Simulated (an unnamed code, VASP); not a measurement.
# BaMn2As2 in two plane-wave programs, part 2 of 2

Wanted: the spread between two codes on one cell, functional and k mesh. The cell is taken from a series of runs on this material, whose earlier steps may have relaxed, scaled, displaced or heated it; both programs get it as it stands.

VASP 6.6.1 and the unnamed code.

So far: Starting point; the unnamed code: single point, PBEsol.

**3. VASP: single point, PBEsol**

Level of this step: VASP Kohn-Sham DFT of a periodic cell, PBEsol, VASP PAW PBE potentials, recommended, spin-polarised from an antiferromagnetic start; plane waves and PAW (Ba_sv, As, Mn_pv) (VASP).

The same cell, functional, mesh and smearing now go to VASP, with its own data sets.

Lines of VASP's logs that name or quote its potential files are left out.

INCAR reads:

```
PREC = Accurate
ENCUT = 520
EDIFF = 1E-6
ISMEAR = 0
SIGMA = 0.02
LREAL = F
LASPH = T
NELM = 150
ALGO = Normal
ISIF = 2
LWAVE = F
LCHARG = T
ISPIN = 2
MAGMOM = 0 0 0 4 -4
LORBIT = 11
LMAXMIX = 4
GGA = PS
LELF = T
LVHAR = T
NBANDS = 35
```

POSCAR reads:

```
BaMn2As2
1.0
   -2.0017144023      2.0017144023      6.5107694857
    2.0017144023     -2.0017144023      6.5107694857
    2.0017144023      2.0017144023     -6.5107694857
Ba As Mn
1 2 2
Direct
    0.0000000000      0.0000000000      0.0000000000
    0.3579165400      0.3579165400      0.0000000000
    0.6420834600      0.6420834600      0.0000000000
    0.2500000000      0.7500000000      0.5000000000
    0.7500000000      0.2500000000      0.5000000000
```

KPOINTS reads:

```
Automatic mesh
0
Gamma
  8 8 8
```

PAW data sets: Ba_sv, As and Mn_pv (PBE family, release 64).

Command:

```
mpirun -np 1 vasp_std > vasp.out
```

Numbers of over 12 decimals in the logs are rounded to 6 here.

What it wrote:

```text
[banner, memory and clock lines left out]
POSCAR found type information on POSCAR BaAsMn
 POSCAR found :  3 types and       5 ions
|                                                                             |
|                                                                             |
|     You enforced a specific xc type in the INCAR file but a different       |
|     [... a line on the potential file left out ...]
|     I HOPE YOU KNOW WHAT YOU ARE DOING!                                     |
|                                                                             |

 LDA part: xc-table for (Slater+PW92), standard interpolation
 POSCAR, INCAR and KPOINTS ok, starting setup
 FFT: planning ... GRIDC
 FFT: planning ... GRID_SOFT
 FFT: planning ... GRID
 WAVECAR not read
 entering main loop
N       E                     dE             d eps       ncg     rms          rms(c)
DAV:   1     0.455072013667E+03    0.45507E+03   -0.23612E+04  8396   0.135E+03
DAV:   2    -0.509400001913E+01   -0.46017E+03   -0.43525E+03  8523   0.377E+02
DAV:   3    -0.377870168240E+02   -0.32693E+02   -0.31641E+02 10216   0.108E+02
DAV:   4    -0.387642548346E+02   -0.97724E+00   -0.96844E+00 10669   0.162E+01
DAV:   5    -0.387860522995E+02   -0.21797E-01   -0.21768E-01 10520   0.239E+00    0.221E+01
DAV:   6    -0.451457791389E+02   -0.63597E+01   -0.73511E+01  9367   0.653E+01    0.380E+01
DAV:   7    -0.344815741580E+02    0.10664E+02   -0.46710E+01  9711   0.541E+01    0.823E+00
DAV:   8    -0.348721107594E+02   -0.39054E+00   -0.31327E+00  9343   0.815E+00    0.444E+00
DAV:   9    -0.348386491226E+02    0.33462E-01   -0.58119E-01 10553   0.600E+00    0.212E+00
DAV:  10    -0.348557086685E+02   -0.17060E-01   -0.15145E-01 10035   0.223E+00    0.111E+00
DAV:  11    -0.348510637611E+02    0.46449E-02   -0.23532E-02  9491   0.122E+00    0.505E-01
DAV:  12    -0.348514023157E+02   -0.33855E-03   -0.68689E-03 10097   0.542E-01    0.125E-01
DAV:  13    -0.348514832902E+02   -0.80974E-04   -0.58957E-04  9250   0.131E-01    0.583E-02
DAV:  14    -0.348515007449E+02   -0.17455E-04   -0.26785E-05 10090   0.424E-02    0.286E-02
DAV:  15    -0.348515058787E+02   -0.51338E-05   -0.13633E-05 10022   0.231E-02    0.114E-02
DAV:  16    -0.348515063637E+02   -0.48503E-06   -0.23611E-06  7876   0.775E-03
   1 F= -.34851506E+02 E0= -.34851476E+02  d E =-.614946E-04  mag=     0.0000
```

Parts of OUTCAR (step 3):

```text
 ion  position               nearest neighbor table
   1  0.000  0.000  0.000-   3 3.38   3 3.38   3 3.38   2 3.38   3 3.38   2 3.38   2 3.38   2 3.38
                             4 3.82   4 3.82   5 3.82   5 3.82   5 3.82   4 3.82   4 3.82   5 3.82
   2  0.358  0.358  0.000-   4 2.45   5 2.45   4 2.45   5 2.45   1 3.38   1 3.38   1 3.38   1 3.38

   3  0.642  0.642  0.000-   4 2.45   5 2.45   4 2.45   5 2.45   1 3.38   1 3.38   1 3.38   1 3.38

   4  0.250  0.750  0.500-   2 2.45   3 2.45   2 2.45   3 2.45   5 2.83   5 2.83   5 2.83   5 2.83
                             1 3.82   1 3.82   1 3.82   1 3.82
   5  0.750  0.250  0.500-   2 2.45   3 2.45   2 2.45   3 2.45   4 2.83   4 2.83   4 2.83   4 2.83
                             1 3.82   1 3.82   1 3.82   1 3.82

The overall configuration has the point symmetry D_4h.

----------------------------------------------------------------------------------------

  volume of cell :     104.3510

  direct lattice vectors                    reciprocal lattice vectors
    -2.001714402  2.001714402  6.510769486     0.000000000  0.249785883  0.076795838
     2.001714402 -2.001714402  6.510769486     0.249785883  0.000000000  0.076795838
     2.001714402  2.001714402 -6.510769486     0.249785883  0.249785883  0.000000000

 Following reciprocal coordinates:
[...]
23       4.3632      1.00000
     24       5.7732      0.00000
     25       6.0476      0.00000
     26       6.4993      0.00000
     27       7.0308      0.00000
     28       7.1181      0.00000
     29       8.9794      0.00000
     30       9.8531      0.00000
     31       9.9433      0.00000
     32      10.4625      0.00000
     33      10.7499      0.00000
     34      11.8202      0.00000
     35      12.6082      0.00000

 k-point    20 :      -0.3750    0.3750    0.0000
  band No.  band energies     occupation
      1     -43.9903      1.00000
      2     -43.8934      1.00000
      3     -43.8930      1.00000
      4     -40.6330      1.00000
      5     -40.6202      1.00000
      6     -40.6196      1.00000
      7     -22.4124      1.00000
      8      -8.1523      1.00000
      9      -8.0507      1.00000
     10      -7.6276      1.00000
     11      -5.3003      1.00000
     12      -5.0206      1.00000
     13       0.4904      1.00000
     14       0.5750      1.00000
     15       2.0013      1.00000
     16       2.1950      1.00000
     17       2.5282      1.00000
     18       3.0324      1.00000
     19       3.1961      1.00000
     20       3.3286      1.00000
     21       3.5956      1.00000
     22       4.0571      1.00000
     23       4.8490      1.00000
     24       5.6858      0.00000
     25       6.1454      0.00000
     26       6.7282      0.00000
     27       6.9511      0.00000
     28       7.1605      0.00000
     29       8.7867      0.00000
     30       9.6385      0.00000
     31       9.7481      0.00000
     32       9.7926      0.00000
     33      10.5711      0.00000
     34      10.8935      0.00000
     35      13.2252      0.00000

 k-point    21 :       0.5000    0.5000    0.0000
  band No.  band energies     occupation
      1     -43.9902      1.00000
      2     -43.8937      1.00000
      3     -43.8937      1.00000
      4     -40.6329      1.00000
      5     -40.6200      1.00000
      6     -40.6200      1.00000
      7     -22.3957      1.00000
      8      -8.1431      1.00000
      9      -8.1360      1.00000
     10      -7.5835      1.00000
     11      -5.2713      1.00000
     12      -4.9727      1.00000
     13       0.2816      1.00000
     14       0.7076      1.00000
     15       1.9095      1.00000
     16       2.0021      1.00000
     17       2.7317      1.00000
     18       3.0337      1.00000
     19       3.0597      1.00000
     20       3.2568      1.00000
     21       3.8392      1.00000
     22       3.9297      1.00000
     23       3.9378      1.00000
     24       5.6665      0.00000
     25       6.0379      0.00000
     26       6.4407      0.00000
     27       6.9979      0.00000
     28       7.0577      0.00000
     29       8.8961      0.00000
     30       9.6389      0.00000
     31      10.6760      0.00000
     32      10.8995      0.00000
     33      11.2193      0.00000
     34      11.6717      0.00000
     35      12.5393      0.00000

 k-point    22 :       0.1250    0.1250    0.1250
  band No.  band energies     occupation
      1     -43.9904      1.00000
      2     -43.8925      1.00000
      3     -43.8917      1.00000
      4     -40.6332      1.00000
      5     -40.6200      1.00000
      6     -40.6188      1.00000
      7     -22.4531      1.00000
      8      -8.0580      1.00000
      9      -7.8364      1.00000
     10      -7.7859      1.00000
     11      -5.5819      1.00000
     12      -5.0189      1.00000
     13       0.7438      1.00000
     14       1.3558      1.00000
     15       1.6728      1.00000
     16       2.1398      1.00000
     17       2.2944      1.00000
     18       3.0352      1.00000
     19       3.1643      1.00000
     20       3.5166      1.00000
     21       4.1372      1.00000
     22       4.5839      1.00000
     23       5.1874      1.00000
     24       5.8575      0.00000
     25       6.4163      0.00000
     26       6.8846      0.00000
     27       7.1296      0.00000
     28       7.4436      0.00000
     29       8.6872      0.00000
     30       8.9519      0.00000
     31       9.3498      0.00000
     32      10.0827      0.00000
     33      10.3139      0.00000
     34      10.4702      0.00000
     35      12.2784      0.00000

 [... further k-points ...]

------------------------ aborting loop because EDIFF is reached ----------------------------------------

  FORCE on cell =-STRESS in cart. coord.  units (eV):
  Direction    XX          YY          ZZ          XY          YZ          ZX
  --------------------------------------------------------------------------------------
  augment   183.43104   183.43104   181.97414     0.00001    -0.00000    -0.00000
  -------------------------------------------------------------------------------------
  Total        0.5181422      0.5181422      0.3914688      0.0000000     -0.0000000      0.0000000
  in kB        7.9554189      7.9554189      6.0105089      0.0000000     -0.0000000      0.0000000
  external PRESSURE =       7.3071155 kB  Pullay stress =       0.0000000 kB

 VOLUME and BASIS-vectors are now :
 -----------------------------------------------------------------------------
  energy-cutoff  :      520.00
  volume of cell :      104.35
      direct lattice vectors                 reciprocal lattice vectors
    -2.001714402  2.001714402  6.510769486     0.000000000  0.249785883  0.076795838
     2.001714402 -2.001714402  6.510769486     0.249785883  0.000000000  0.076795838
     2.001714402  2.001714402 -6.510769486     0.249785883  0.249785883  0.000000000

 POSITION                                       TOTAL-FORCE (eV/Angst)
 -----------------------------------------------------------------------------------
      0.00000      0.00000      0.00000        -0.000000     -0.000000     -0.000000
      0.00000      0.00000      4.66062         0.000000      0.000000     -0.029240
      0.00000      0.00000      8.36091        -0.000000     -0.000000      0.029240
      2.00171      0.00000      3.25538        -0.000000     -0.000000     -0.000000
      0.00000      2.00171      3.25538        -0.000000     -0.000000      0.000000
 -----------------------------------------------------------------------------------
    total drift:                               -0.000000      0.000000      0.000000

  FREE ENERGIE OF THE ION-ELECTRON SYSTEM (eV)
  ---------------------------------------------------
  free  energy   TOTEN  =       -34.8515063637 eV

  energy  without entropy=      -34.8514448691  energy(sigma->0) =      -34.85147562

 total charge
# of ion       s       p       d       tot
------------------------------------------
    1        2.008   5.580   0.356   7.944
    2        1.209   1.627   0.046   2.882
    3        1.209   1.627   0.046   2.882
    4        0.301   6.286   5.073  11.660
    5        0.301   6.286   5.073  11.660
--------------------------------------------------
tot          5.029  21.407  10.593  37.028

 magnetization (x)
# of ion       s       p       d       tot
------------------------------------------
    1        0.000   0.000   0.000   0.000
    2        0.000   0.000   0.000   0.000
    3        0.000   0.000   0.000   0.000
    4        0.037   0.052   3.099   3.187
    5       -0.037  -0.052  -3.099  -3.187
--------------------------------------------------
tot          0.000   0.000  -0.000  -0.000

[... 2 further parts left out ...]
```

The magnetic state follows from one typed start and may not be the lowest. With spin, VASP writes an ELF for each channel.

**4. Side by side**

Known differences besides the potentials themselves: the data sets hold 70 valence electrons in the unnamed code (on its PAW soft_1 files) and 46 in VASP; the cutoff is 420 eV in the unnamed code and 520 eV in VASP; the unnamed code makes its cores anew for this functional, VASP keeps those of its PBE data sets; site moments are counted in spheres of each program's own size. Total energies have different zeros and are not compared.

The two programs side by side:

| quantity | unnamed code | VASP | difference |
| --- | --- | --- | --- |
| moment on Mn4 (μB) | 3.08 | 3.19 | -0.11 |
| moment on Mn5 (μB) | -3.08 | -3.19 | +0.11 |

**5. Outcome**

| Item | Value |
| --- | --- |
| difference in moment on Mn4 (single point, PBEsol) | -0.11 μB |

**Reading.** The difference in moment on Mn4 is -0.11 μB (single point, PBEsol). The data sets hold unlike numbers of valence electrons (70 in the unnamed code and 46 in VASP), so part of the differences may come from the potentials. Such differences can come from data sets, numerical settings and the points named under the comparisons, not from the functional's error against experiment.

[Lines on the potential files, build, host, timing and source positions are cut from VASP's logs without a mark.]

[Logs are printed without paths, hosts, clocks, repeated set-up lines and the standing remarks that a program may print on its own settings, such as how far it seeks lower states.]

[Hosts, paths, dates, database ids (printed as entryN), source tags and the programs' standing remarks are cut or masked in the printed files.]

[VASP runs that did not converge can be left out without a line of their own.]
